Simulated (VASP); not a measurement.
# YSi2Os2 (I4/mmm) in VASP: relaxation of cell and atoms with r2SCAN

Aim: the relaxation of cell and atoms of YSi2Os2 with r2SCAN.

All numbers are computed with VASP 6.6.1; they aren't measurements. Logs are shortened: lines on timing, memory, paths and dates and some standing lists are left out, and cuts for length are marked.

## (1) The cell of the first run

The structure is tetragonal, space group I4/mmm (No. 139). Conventional cell: a = 4.101 Å, b = 4.101 Å, c = 9.610 Å, α = 90.00°, β = 90.00°, γ = 90.00°. Y (site symmetry 4/mmm) has 10 Si at 3.14 to 3.60 Å and 8 Os at 3.16 Å and 4 Y at 4.10 Å within 4.2 Å. Os (site symmetry -4m2) has 4 Si at 2.38 Å and 4 Os at 2.90 Å and 4 Y at 3.16 Å within 3.2 Å. Si (site symmetry 4mm) has 4 Os at 2.38 Å and 1 Si at 2.40 Å and 4 Y at 3.14 Å within 3.2 Å.

## (2) Relaxation of cell and atoms, r2SCAN

Input file POSCAR:

```
YSi2Os2
1.0
    0.0000000000      4.1008760000      0.0000000000
    4.1008760000      0.0000000000      0.0000000000
    2.0504380000      2.0504380000     -4.8049490000
Y Os Si
1 2 2
Direct
    0.0000000000      0.0000000000      0.0000000000
    0.7500000000      0.2500000000      0.5000000000
    0.2500000000      0.7500000000      0.5000000000
    0.3750000000      0.3750000000      0.2500000000
    0.6250000000      0.6250000000      0.7500000000
```

Input file INCAR.step1:

```
PREC = Accurate
ENCUT = 600
ISMEAR = -1
SIGMA = 0.1
LREAL = F
LASPH = T
NELM = 80
GGA = PE
ALGO = Normal
EDIFF = 1E-4
LWAVE = T
LCHARG = F
```

Input file INCAR.step2:

```
PREC = Accurate
ENCUT = 600
EDIFF = 1E-6
ISMEAR = -1
SIGMA = 0.1
LREAL = F
LASPH = T
NELM = 80
ALGO = Normal
ISIF = 3
LWAVE = F
LCHARG = F
METAGGA = R2SCAN
LMIXTAU = T
IBRION = 2
NSW = 60
EDIFFG = -0.03
ISTART = 1
```

Input file KPOINTS:

```
Automatic mesh
0
Gamma
  7 7 7
```

Potentials or basis: VASP PAW PBE potentials, release 64 (Y_sv, Os, Si).

Run with:

```
$ cat potpaw_PBE.64/Y_sv/POTCAR potpaw_PBE.64/Os/POTCAR potpaw_PBE.64/Si/POTCAR > POTCAR
$ cp INCAR.step1 INCAR
$ mpirun -np 1 vasp_std > vasp.out
$ cp INCAR.step2 INCAR
$ mpirun -np 1 vasp_std > vasp.out
```

OUTCAR:

```text
PREC = Accurate
   ENCUT = 600
   EDIFF = 1E-6
   ISMEAR = -1
   LREAL = F
   LASPH = T
   NELM = 80
   ISIF = 3
   METAGGA = R2SCAN
   IBRION = 2
   NSW = 60
   EDIFFG = -0.03
   ISTART = 1

 ion  position               nearest neighbor table
   1  0.000  0.000  0.000-   5 3.14   5 3.14   5 3.14   4 3.14   5 3.14   4 3.14   4 3.14   4 3.14
                             3 3.16   2 3.16   3 3.16   2 3.16   2 3.16   3 3.16   3 3.16   2 3.16
   2  0.750  0.250  0.500-   4 2.38   4 2.38   5 2.38   5 2.38   3 2.90   3 2.90   3 2.90   3 2.90
                             1 3.16   1 3.16   1 3.16   1 3.16
   3  0.250  0.750  0.500-   4 2.38   4 2.38   5 2.38   5 2.38   2 2.90   2 2.90   2 2.90   2 2.90
                             1 3.16   1 3.16   1 3.16   1 3.16
   4  0.375  0.375  0.250-   2 2.38   3 2.38   3 2.38   2 2.38   5 2.40   1 3.14   1 3.14   1 3.14
                             1 3.14   1 3.60
   5  0.625  0.625  0.750-   3 2.38   2 2.38   2 2.38   3 2.38   4 2.40   1 3.14   1 3.14   1 3.14
                             1 3.14   1 3.60

  LATTYP: Found a body centered tetragonal cell.
 ALAT       =     4.1008760000
 C/A-ratio  =     2.3433768785

  Lattice vectors:

 A1 = (  -2.0504380000,   2.0504380000,   4.8049490000)
 A2 = (   2.0504380000,  -2.0504380000,   4.8049490000)
 A3 = (   2.0504380000,   2.0504380000,  -4.8049490000)

Analysis of symmetry for initial positions (statically):
=====================================================================
 Subroutine PRICEL returns:
 Original cell was already a primitive cell.

 Routine SETGRP: Setting up the symmetry group for a
 body centered tetragonal supercell.

 Subroutine GETGRP returns: Found 16 space group operations
 (whereof 16 operations were pure point group operations)
 out of a pool of 16 trial point group operations.

The static configuration has the point symmetry D_4h.

Analysis of symmetry for dynamics (positions and initial velocities):
=====================================================================
 Subroutine PRICEL returns:
 Original cell was already a primitive cell.

 Routine SETGRP: Setting up the symmetry group for a
 body centered tetragonal supercell.

 Subroutine GETGRP returns: Found 16 space group operations
 (whereof 16 operations were pure point group operations)
 out of a pool of 16 trial point group operations.

The dynamic configuration has the point symmetry D_4h.

 Subroutine INISYM returns: Found 16 space group operations
 (whereof 16 operations are pure point group operations),
 and found     1 'primitive' translations

----------------------------------------------------------------------------------------

                                     Primitive cell

  volume of cell :      80.8057

  direct lattice vectors                    reciprocal lattice vectors
     0.000000000  4.100876000  0.000000000     0.000000000  0.243850338  0.104059377
     4.100876000  0.000000000  0.000000000     0.243850338  0.000000000  0.104059377
     2.050438000  2.050438000 -4.804949000     0.000000000  0.000000000 -0.208118754

  length of vectors
     4.100876000  4.100876000  5.612141024     0.265125143  0.265125143  0.208118754

  position of ions in fractional coordinates (direct lattice)
     0.000000000  0.000000000  0.000000000
     0.750000000  0.250000000  0.500000000
     0.250000000  0.750000000  0.500000000
     0.375000000  0.375000000  0.250000000
     0.625000000  0.625000000  0.750000000

  ion indices of the primitive-cell ions
   primitive index   ion index
                 1           1
                 2           2
                 3           3
                 4           4
                 5           5

----------------------------------------------------------------------------------------

 KPOINTS: Automatic mesh

Automatic generation of k-mesh.
 Grid dimensions read from file:
 generate k-points for:    7    7    7

 Generating k-lattice:

  Cartesian coordinates                     Fractional coordinates (reciprocal lattice)
     0.000000000  0.034835763  0.014865625     0.142857143  0.000000000  0.000000000
     0.034835763  0.000000000  0.014865625     0.000000000  0.142857143  0.000000000
     0.000000000  0.000000000 -0.029731251     0.000000000  0.000000000  0.142857143

  Length of vectors
     0.037875020  0.037875020  0.029731251

  Shift w.r.t. Gamma in fractional coordinates (k-lattice)
     0.000000000  0.000000000  0.000000000

 Subroutine IBZKPT returns following result:
 ===========================================

 Found     40 irreducible k-points:

 Following reciprocal coordinates:
            Coordinates               Weight
  0.000000  0.000000  0.000000      1.000000
  0.142857  0.000000 -0.000000      8.000000
  0.285714  0.000000  0.000000      8.000000
  0.428571  0.000000 -0.000000      8.000000
  0.142857  0.142857 -0.000000      8.000000
  0.285714  0.142857  0.000000     16.000000
[... 16 lines left out ...]
  0.285714  0.285714  0.142857      8.000000
  0.428571  0.285714  0.142857     16.000000
 [... further k-points ...]
   k-points           NKPTS =     40   k-points in BZ     NKDIM =     40   number of bands    NBANDS=     21
   number of dos      NEDOS =    301   number of ions     NIONS =      5
   total plane-waves  NPLWV =  62208
   dimension x,y,z NGX =    36 NGY =   36 NGZ =   48
   dimension x,y,z NGXF=    72 NGYF=   72 NGZF=   96
   ions per type =               1   2   2
   NGX,Y,Z   is equivalent  to a cutoff of  14.59, 14.59, 14.22 a.u.
   NGXF,Y,Z  is equivalent  to a cutoff of  29.19, 29.19, 28.44 a.u.
 SYSTEM =  unknown system
   PREC   = accura    normal or accurate (medium, high low for compatibility)
   ISTART =      1    job   : 0-new  1-cont  2-samecut
   ICHARG =      0    charge: 1-file 2-atom 10-const
   ISPIN  =      1    spin polarized calculation?
   LNONCOLLINEAR =      F non collinear calculations
   LSORBIT =      F    spin-orbit coupling
   LASPH  =      T    aspherical Exc in radial PAW
   ENCUT  =  600.0 eV  44.10 Ry    6.64 a.u.   8.19  8.19 11.21*2*pi/ulx,y,z
   NELM   =     80;   NELMIN=  2; NELMDL=  0     # of ELM steps
   EDIFF  = 0.1E-05   stopping-criterion for ELM
   LREAL  =      F    real-space projection
   EDIFFG = -.3E-01   stopping-criterion for IOM
   NSW    =     60    number of steps for IOM
   IBRION =      2    ionic relax: 0-MD 1-quasi-New 2-CG
   NFREE  =      1    steps in history (QN), initial steepest desc. (CG)
   ISIF   =      3    stress and relaxation
   ISYM   =      2    0-nonsym 1-usesym 2-fastsym
   POTIM  = 0.5000    time-step for ionic-motion
   TEBEG  =    0.0;   TEEND  =   0.0 temperature during run
   PSTRESS=    0.0 pullay stress
   NELECT =      35.0000    total number of electrons
   NUPDOWN=      -1.0000    fix difference up-down
   EMIN   =  10.00;   EMAX   =-10.00  energy-range for DOS
   EFERMI =   0.00;   METHOD = LEGACY
   ISMEAR =    -1;   SIGMA  =   0.10  broadening in eV -4-tet -1-fermi 0-gaus
   EFERMI_NEDOS =   21; number of points for ismear=-14 and -15
   IALGO  =     38    algorithm
   IMIX   =      4    mixing-type and parameters
     AMIX     =   0.40;   BMIX     =  1.00
     AMIX_MAG =   1.60;   BMIX_MAG =  1.00
  volume/ion in A,a.u.               =      16.16       109.06
  Fermi-wavevector in a.u.,A,eV,Ry     =   1.238654  2.340717 20.874940  1.534265
  Thomas-Fermi vector in A             =   2.373171
   LORBIT       =      0    0 simple, 1 ext, 2 COOP (PROOUT), +10 PAW based schemes
   METAGGA = R2SCAN    functional components
   LHFCALC =     F    Hartree Fock is set to
   AEXX    =    0.0000 exact exchange contribution
   IVDW    =     0    specifies the selected vdW correction
   LEPSILON=     F    determine dielectric tensor
   LRPA    =     F    only Hartree local field effects (RPA)
 conjugate gradient relaxation of ions
 non-spin polarized calculation
  energy-cutoff  :      600.00
  volume of cell :       80.81
 maximum number of plane-waves:      2719
 NGX is ok and might be reduce to    36
   NGX = 17   NGY = 17   NGZ = 23

--------------------------------------- Ionic step        1  -------------------------------------------

 number of electron      34.9999999 magnetization

 Free energy of the ion-electron system (eV)
  ---------------------------------------------------
  ext. energy  EPLUGINS =         0.00000000
  ---------------------------------------------------
  free energy    TOTEN  =      -147.82008804 eV

  energy without entropy =     -147.72990006  energy(sigma->0) =     -147.77499405

------------------------ aborting loop because EDIFF is reached ----------------------------------------

  FORCE on cell =-STRESS in cart. coord.  units (eV):
  Direction    XX          YY          ZZ          XY          YZ          ZX
  --------------------------------------------------------------------------------------
  -------------------------------------------------------------------------------------
  Total        3.3319556      3.3319556      2.4367242      0.0000000     -0.0000000      0.0000000
  in kB       66.0644355     66.0644355     48.3142126      0.0000000     -0.0000000      0.0000000
  external PRESSURE =      60.1476946 kB  Pullay stress =       0.0000000 kB
[... 180 lines left out ...]
  energy  without entropy=     -147.8053782888  energy(sigma->0) =     -147.84752621

--------------------------------------- Ionic step        6  -------------------------------------------

 number of electron      35.0000000 magnetization

 Free energy of the ion-electron system (eV)
  ---------------------------------------------------
  ext. energy  EPLUGINS =         0.00000000
  ---------------------------------------------------
  free energy    TOTEN  =      -147.89208633 eV

  energy without entropy =     -147.81009197  energy(sigma->0) =     -147.85108915

 E-fermi :   7.2813     XC(G=0): -12.6027

 val. band max:        7.2809374182   @ k =   0.1429   0.1429  -0.0000
 cond. band min:       7.2899026394   @ k =   0.4286   0.4286   0.1429
 fundamental gap:      0.0089652212
 Fermi energy:         7.2812529014

 k-point     1 :       0.0000    0.0000    0.0000
  band No.  band energies     occupation
      1     -36.6456      2.00000
      2     -16.0145      2.00000
      3     -16.0145      2.00000
      4     -15.9293      2.00000
      5      -4.4678      2.00000
      6      -0.9616      2.00000
[... 550 lines left out ...]
      5      -2.5219      2.00000
      6      -0.7869      2.00000
[... 13 lines left out ...]
     20       9.8520      0.00000
     21      10.0374      0.00000

 [... further k-points ...]
[... 5 lines left out ...]
  --------------------------------------------------------------------------------------
  -------------------------------------------------------------------------------------
  Total        0.0251293      0.0251293     -0.1382112      0.0000000      0.0000000      0.0000000
  in kB        0.4810720      0.4810720     -2.6458962      0.0000000      0.0000000      0.0000000
  external PRESSURE =      -0.5612507 kB  Pullay stress =       0.0000000 kB
[... 20 lines left out ...]
  FREE ENERGIE OF THE ION-ELECTRON SYSTEM (eV)
  ---------------------------------------------------
  free  energy   TOTEN  =      -147.8920863264 eV

  energy  without entropy=     -147.8100919684  energy(sigma->0) =     -147.85108915

 reached required accuracy - stopping structural energy minimisation
```

Run time: 12 min. Hardware: 1 thread of Intel Xeon 6975P-C (Granite Rapids), shared host; peak memory 0.35 GiB.

What came out:

```yaml
Free_energy: -147.8921 eV
Relaxed_volume: 16.74 Å³/atom
Relaxed_cell: a = 4.173 Å, b = 4.173 Å, c = 5.639 Å, α = 68.28°, β = 68.28°, γ = 90.00°
Space_group_after_relaxing_to_0.1_Å: I4/mmm (No. 139)
Energy_gained_by_relaxing: 14.4 meV/atom
Ionic_steps: 6
Pressure_after_relaxing: -0.1 GPa
Largest_force_after_relaxing: 0.021 eV/Å
Band_gap_on_the_k_mesh: zero (an odd number of electrons rules out a gap without spin polarisation)
```

Forces in eV/Å, atoms in the order of the input:
```
Y    0.000  0.000  0.000
Os   0.000  0.000  0.000
Os   0.000  0.000  0.000
Si   0.000  0.000  0.021
Si   0.000  0.000 -0.021
```

Stress tensor (GPa, compression positive):
```
 0.05  0.00  0.00
 0.00  0.05  0.00
 0.00  0.00 -0.26
```

The path:
```
step  energy change (eV)  largest force (eV/Å)  pressure (GPa)  volume (Å³)
   1              0.0000                0.3277            6.01        80.81
   2              0.1071                0.9363          -10.35        88.11
   3             -0.0480                0.5583           -0.53        83.33
   4             -0.0669                0.1640           -0.26        83.60
   5             -0.0696                0.0435           -0.08        83.75
   6             -0.0720                0.0211           -0.06        83.69
```

Final structure:
```
Y Os Si
1.0
     0.00000    4.17324    0.00000
     4.17324    0.00000    0.00000
     2.08662    2.08662   -4.80546
Y Os Si
1 2 2
Direct
  0.00000 0.00000 0.00000
  0.75000 0.25000 0.50000
  0.25000 0.75000 0.50000
  0.37016 0.37016 0.25968
  0.62984 0.62984 0.74032
```

Caveat: the PAW data sets were made with another functional, which shifts forces and pressure a little; spin-orbit coupling is left out, which moves the levels of the heavy elements. Zero-point motion and thermal expansion aren't in these numbers.
